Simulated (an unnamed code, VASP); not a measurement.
# MnCl2 in two plane-wave programs

One calculation is typed for both programs; each brings its own data sets and cutoff. How far apart do they land? The structure shown is the end of the VASP relaxation below.

Main program and level: unnamed code; plane waves, with VASP 6.6.1 beside it; single point at r2SCAN and band structure at r2SCAN.

## (1) The starting structure

The cell holds 6 atoms: 4 Cl and 2 Mn. Cell: a = 3.686 Å, b = 3.686 Å, c = 23.735 Å, α = 90.0°, β = 90.0°, γ = 120.0°. It derives from MnCl2 (Scacchite). As first built, before any earlier steps moved the atoms: kind sheets cut from a layered crystal; sheets 2. Vacuum lies along c.

Coordinates:

```xyz
6
Lattice="3.6860 0.0000 0.0000 -1.8430 3.1922 0.0000 0.0000 0.0000 23.7350" Properties=species:S:1:pos:R:3
Cl    0.0000    0.0000   16.1708
Cl    1.8430    1.0641   13.4043
Cl    0.0000    2.1281   10.3307
Cl    0.0000    0.0000    7.5642
Mn    0.0000    2.1281   14.7858
Mn    1.8430    1.0641    8.9492
```

## (2) VASP: relaxation, r2SCAN

This run makes the geometry at which the two programs are then compared.

Lines of VASP's logs that name or quote its potential files are left out.

File INCAR:

```
SYSTEM = MnCl2
PREC = Normal
ENCUT = 300
EDIFF = 1E-05
NELM = 120
ISMEAR = 0
SIGMA = 0.05
LREAL = .FALSE.
ALGO = Normal
METAGGA = R2SCAN
LASPH = .TRUE.
NBANDS = 35
ISPIN = 2
MAGMOM = 0 0 0 0 4 4
LMAXMIX = 4
LORBIT = 11
LWAVE = .FALSE.
LCHARG = .FALSE.
KPAR = 2
IBRION = 2
NSW = 40
ISIF = 2
EDIFFG = -0.03
POTIM = 0.4
MAXMIX = 40
IDIPOL = 3
LDIPOL = .TRUE.
DIPOL = 0.5 0.5 0.5
```

File POSCAR:

```
MnCl2
1.0
    3.6860000000      0.0000000000      0.0000000000
   -1.8430000000      3.1921696380      0.0000000000
    0.0000000000      0.0000000000     23.7350000000
Cl Mn
4 2
Direct
    0.0000000000      0.0000000000      0.6840109540
    0.6666666670      0.3333333330      0.5613369850
    0.3333333330      0.6666666670      0.4386630150
    0.0000000000      0.0000000000      0.3159890460
    0.3333333330      0.6666666670      0.6226739700
    0.6666666670      0.3333333330      0.3773260300
```

File KPOINTS:

```
Automatic mesh
0
Gamma
9 9 1
0 0 0
```

The projector-augmented-wave data sets are Cl and Mn (PBE family, release 64).

Command:

```
$ mpirun -np 2 vasp_std
```

Numbers of over 12 decimals in the logs are rounded to 6 here.

Output:

```text
[banner, memory and clock lines left out]
running    2 mpi-ranks, on    1 nodes
 distrk:  each k-point on    1 cores,    2 groups
 distr:  one band on    1 cores,    1 groups

 POSCAR found type information on POSCAR ClMn
 POSCAR found :  2 types and       6 ions
|                                                                             |
|               ----> ADVICE to this user running VASP <----                  |
|                                                                             |
|     You enforced a specific xc type in the INCAR file but a different       |
|     [... a line on the potential file left out ...]
|     I HOPE YOU KNOW WHAT YOU ARE DOING!                                     |
|                                                                             |

 LDA part: xc-table for (None), standard interpolation
 POSCAR, INCAR and KPOINTS ok, starting setup
 FFT: planning ... GRIDC
 FFT: planning ... GRID_SOFT
 FFT: planning ... GRID
 WAVECAR not read
 entering main loop
       N       E                     dE             d eps       ncg     rms          rms(c)
DAV:   1     0.280664383853E+03    0.28066E+03   -0.11671E+04  1680   0.649E+02
DAV:   2    -0.212368973151E+02   -0.30190E+03   -0.27883E+03  1901   0.214E+02
DAV:   3    -0.697532985973E+02   -0.48516E+02   -0.47249E+02  2320   0.925E+01
DAV:   4    -0.719576174490E+02   -0.22043E+01   -0.21949E+01  2253   0.289E+01
DAV:   5    -0.720290226872E+02   -0.71405E-01   -0.71313E-01  2365   0.391E+00    0.185E+01
DAV:   6    -0.630920569809E+02    0.89370E+01   -0.37332E+01  2614   0.548E+01    0.264E+01
DAV:   7    -0.632454412087E+02   -0.15338E+00   -0.16927E+00  2365   0.913E+00    0.196E+01
DAV:   8    -0.630687378726E+02    0.17670E+00   -0.29085E-01  2274   0.868E+00    0.123E+01
DAV:   9    -0.628835882489E+02    0.18515E+00   -0.43319E-01  2162   0.752E+00    0.196E+00
DAV:  10    -0.629552364715E+02   -0.71648E-01   -0.27577E-02  2185   0.152E+00    0.132E+00
DAV:  11    -0.630298751482E+02   -0.74639E-01   -0.17951E-02  1919   0.671E-01    0.102E+00
DAV:  12    -0.631730806137E+02   -0.14321E+00   -0.86074E-02  1859   0.108E+00    0.607E-01
DAV:  13    -0.631986180734E+02   -0.25537E-01   -0.86567E-03  2346   0.453E-01    0.534E-01
DAV:  14    -0.632139321177E+02   -0.15314E-01   -0.86112E-03  1902   0.489E-01    0.408E-01
DAV:  15    -0.632544714279E+02   -0.40539E-01   -0.26127E-02  1803   0.867E-01    0.169E-01
DAV:  16    -0.632615807124E+02   -0.71093E-02   -0.56704E-03  2152   0.402E-01    0.114E-01
DAV:  17    -0.632617345207E+02   -0.15381E-03   -0.42751E-04  2042   0.122E-01    0.531E-02
DAV:  18    -0.632618234340E+02   -0.88913E-04   -0.14003E-04  2051   0.669E-02    0.406E-02
DAV:  19    -0.632618248751E+02   -0.14411E-05   -0.24042E-05  1796   0.298E-02
   1 F= -.63261825E+02 E0= -.63261825E+02  d E =-.632618E+02  mag=     9.9989
[...]
2 F= -.63296228E+02 E0= -.63296228E+02  d E =-.344033E-01  mag=     9.9998
[...]
3 F= -.63338062E+02 E0= -.63338062E+02  d E =-.762368E-01  mag=    10.0004
[...]
4 F= -.63338348E+02 E0= -.63338348E+02  d E =-.765226E-01  mag=    10.0002
[...]
5 F= -.63338333E+02 E0= -.63338333E+02  d E =-.765084E-01  mag=    10.0001
[...]
6 F= -.63339079E+02 E0= -.63339079E+02  d E =-.745785E-03  mag=     9.9973
 trial-energy change:   -0.000746  1 .order   -0.000624   -0.000969   -0.000280
 step:   1.8237(harm=  2.1721)  dis= 0.00606  next Energy=   -63.339105 (dE=-0.772E-03)
 bond charge predicted
       N       E                     dE             d eps       ncg     rms          rms(c)
DAV:   1    -0.633388770512E+02    0.19287E-03   -0.58841E-03  1753   0.286E-01    0.863E-02
DAV:   2    -0.633390919998E+02   -0.21495E-03   -0.11486E-04  1948   0.749E-02    0.124E-02
DAV:   3    -0.633390893606E+02    0.26392E-05   -0.25344E-05  1491   0.262E-02
   7 F= -.63339089E+02 E0= -.63339089E+02  d E =-.756066E-03  mag=     9.9975
 curvature:  -0.75 expect dE=-0.630E-04 dE for cont linesearch -0.882E-05
 trial: gam=-0.00133 g(F)=  0.835E-04 g(S)=  0.000E+00 ort = 0.858E-04 (trialstep = 0.160E+01)
 search vector abs. value=  0.833E-04
 reached required accuracy - stopping structural energy minimisation
```

Hardware: 2 MPI ranks of Intel Xeon 6975P-C (Granite Rapids), shared host.

OUTCAR, selected parts (step 2):

```text
ion  position               nearest neighbor table
   1  0.000  0.000  0.684-   5 2.58   5 2.58   5 2.58
   2  0.667  0.333  0.561-   5 2.58   5 2.58   5 2.58
   3  0.333  0.667  0.439-   6 2.58   6 2.58   6 2.58
   4  0.000  0.000  0.316-   6 2.58   6 2.58   6 2.58
   5  0.333  0.667  0.623-   1 2.58   1 2.58   1 2.58   2 2.58   2 2.58   2 2.58
   6  0.667  0.333  0.377-   4 2.58   4 2.58   4 2.58   3 2.58   3 2.58   3 2.58

  LATTYP: Found a hexagonal cell.
 ALAT       =     3.6860000000
 C/A-ratio  =     6.4392295171

 Subroutine GETGRP returns: Found 12 space group operations
 (whereof 12 operations were pure point group operations)

The static configuration has the point symmetry D_3d.

 Found     12 irreducible k-points:

   k-points           NKPTS =     12   k-points in BZ     NKDIM =     12   number of bands    NBANDS=     35

   dimension x,y,z NGX =    16 NGY =   16 NGZ =  108
   dimension x,y,z NGXF=    32 NGYF=   32 NGZF=  216

   ENCUT  =  300.0 eV  22.05 Ry    4.70 a.u.   5.21  5.21 33.52*2*pi/ulx,y,z

   NELECT =      42.0000    total number of electrons

 k-points in reciprocal lattice and weights: Automatic mesh
   0.00000000  0.00000000  0.00000000       0.012
   0.11111111 -0.00000000  0.00000000       0.074
   0.22222222  0.00000000  0.00000000       0.074
   0.33333333  0.00000000  0.00000000       0.074
   0.44444444  0.00000000  0.00000000       0.074
   0.11111111  0.11111111  0.00000000       0.074
   0.22222222  0.11111111  0.00000000       0.148
   0.33333333  0.11111111  0.00000000       0.148
   0.44444444  0.11111111  0.00000000       0.074
   0.22222222  0.22222222  0.00000000       0.074
   0.33333333  0.22222222  0.00000000       0.148
   0.33333333  0.33333333  0.00000000       0.025

 dipolmoment           0.000000      0.000000     -0.000000 electrons x Angstroem

 average (electrostatic) potential at core
       1-100.7989       2-100.8063       3-100.8063       4-100.7989       5 -56.5349
       6 -56.5349

 E-fermi :  -2.5588

 spin component 1
 k-point     1 :       0.0000    0.0000    0.0000
  band No.  band energies     occupation
    ...
     22      -4.5139      1.00000
     23      -2.8681      1.00000
     24      -2.8680      1.00000
     25      -2.8368      1.00000
     26      -2.8368      1.00000
     27       1.5772      0.00000
     28       2.1261      0.00000
     29       3.1677      0.00000
     30       3.2138      0.00000
     31       3.9772      0.00000
    ...

 k-point     2 :       0.1111   -0.0000    0.0000
  band No.  band energies     occupation
    ...
     22      -4.3182      1.00000
     23      -3.0978      1.00000
     24      -3.0650      1.00000
     25      -2.9236      1.00000
     26      -2.8842      1.00000
     27       2.0047      0.00000
     28       2.4676      0.00000
     29       3.6338      0.00000
     30       3.6824      0.00000
     31       4.1585      0.00000
    ...

 k-point     3 :       0.2222    0.0000    0.0000
  band No.  band energies     occupation
    ...
     22      -4.3156      1.00000
     23      -3.4410      1.00000
     24      -3.2506      1.00000
     25      -3.0046      1.00000
     26      -2.9515      1.00000
     27       2.8587      0.00000
     28       3.0612      0.00000
     29       4.0765      0.00000
     30       4.3281      0.00000
     31       4.7470      0.00000
    ...

 k-point     4 :       0.3333    0.0000    0.0000
  band No.  band energies     occupation
    ...
     22      -4.4616      1.00000
     23      -3.3621      1.00000
     24      -3.1340      1.00000
     25      -3.0129      1.00000
     26      -2.9475      1.00000
     27       2.9546      0.00000
     28       3.1601      0.00000
     29       3.9074      0.00000
     30       4.3603      0.00000
     31       5.5013      0.00000
    ...

 k-point     5 :       0.4444    0.0000    0.0000
  band No.  band energies     occupation
    ...
     22      -4.6429      1.00000
     23      -3.1744      1.00000
     24      -3.0019      1.00000
     25      -2.9884      1.00000
     26      -2.9154      1.00000
     27       2.6040      0.00000
     28       2.9660      0.00000
     29       3.8349      0.00000
     30       4.2462      0.00000
     31       5.7894      0.00000
    ...

 k-point     6 :       0.1111    0.1111    0.0000
  band No.  band energies     occupation
    ...
     22      -4.2983      1.00000
     23      -3.3131      1.00000
     24      -3.2082      1.00000
     25      -3.0679      1.00000
     26      -2.9965      1.00000
     27       2.6594      0.00000
     28       2.9589      0.00000
     29       4.3154      0.00000
     30       4.3315      0.00000
     31       4.5606      0.00000
    ...

  Total       -0.0052697     -0.0052697      0.0783642     -0.0000000      0.0000000      0.0000000
  in kB       -0.0302321     -0.0302321      0.4495707     -0.0000000      0.0000000      0.0000000
  external PRESSURE =       0.1297022 kB  Pullay stress =       0.0000000 kB

  energy-cutoff  :      300.00
  volume of cell :      279.27
      direct lattice vectors                 reciprocal lattice vectors
     3.686000000  0.000000000  0.000000000     0.271296799  0.156633280  0.000000000
    -1.843000000  3.192169638  0.000000000     0.000000000  0.313266560  0.000000000
     0.000000000  0.000000000 23.735000000     0.000000000  0.000000000  0.042131873

 POSITION                                       TOTAL-FORCE (eV/Angst)
 -----------------------------------------------------------------------------------
     -0.00000      0.00000     16.17082        -0.000000      0.000000      0.016956
      1.84300      1.06406     13.40432         0.000000      0.000000      0.020237
     -0.00000      2.12811     10.33068        -0.000000     -0.000000     -0.020237
      0.00000      0.00000      7.56418         0.000000      0.000000     -0.016956
     -0.00000      2.12811     14.78579         0.000000     -0.000000      0.019624
      1.84300      1.06406      8.94921        -0.000000      0.000000     -0.019624
 -----------------------------------------------------------------------------------
    total drift:                               -0.000000      0.000000     -0.000000

  FREE ENERGIE OF THE ION-ELECTRON SYSTEM (eV)
  ---------------------------------------------------
  free  energy   TOTEN  =       -63.3390893606 eV

  energy  without entropy=      -63.3390893606  energy(sigma->0) =      -63.33908936

 reached required accuracy - stopping structural energy minimisation

 vacuum level on the upper side and lower side of the slab         3.915         3.915

 total charge
# of ion       s       p       d       tot
------------------------------------------
    1        1.604   3.576   0.000   5.180
    2        1.605   3.575   0.000   5.180
    3        1.605   3.575   0.000   5.180
    4        1.604   3.576   0.000   5.180
    5        0.189   0.201   4.882   5.271
    6        0.189   0.201   4.882   5.271
--------------------------------------------------
tot          6.796  14.702   9.763  31.261

 magnetization (x)
# of ion       s       p       d       tot
------------------------------------------
    1        0.009   0.076   0.000   0.085
    2        0.010   0.076   0.000   0.086
    3        0.010   0.076   0.000   0.086
    4        0.009   0.076   0.000   0.085
    5        0.035   0.023   4.468   4.526
    6        0.035   0.023   4.468   4.526
--------------------------------------------------
tot          0.108   0.350   8.935   9.393

[... 6 further parts left out ...]
```

CONTCAR:

```
MnCl2
   1.00000000000000
     3.6859999999999999    0.0000000000000000    0.0000000000000000
    -1.8430000000000000    3.1921696380000002    0.0000000000000000
     0.0000000000000000    0.0000000000000000   23.7349999999999994
  Cl              Mn
     4     2
Direct
     0.0000000000000000    0.0000000000000000    0.6813070307286905
     0.6666666670000012    0.3333333329999988    0.5647491416283431
     0.3333333329999988    0.6666666670000012    0.4352508583716569
     0.0000000000000000    0.0000000000000000    0.3186929692713095
     0.3333333329999988    0.6666666670000012    0.6229530418784863
     0.6666666670000012    0.3333333329999988    0.3770469581215138
```

The data set Mn keeps the semicore shell frozen, which is cheaper and a little less accurate.

(Continued in part 2 of 3.)

[Lines on the potential files, build, host, timing and source positions are cut from VASP's logs without a mark.]

[Logs are printed without paths, hosts, clocks, repeated set-up lines and the standing remarks that a program may print on its own settings, such as how far it seeks lower states.]

[Hosts, paths, dates, database ids (printed as entryN), source tags and the programs' standing remarks are cut or masked in the printed files.]
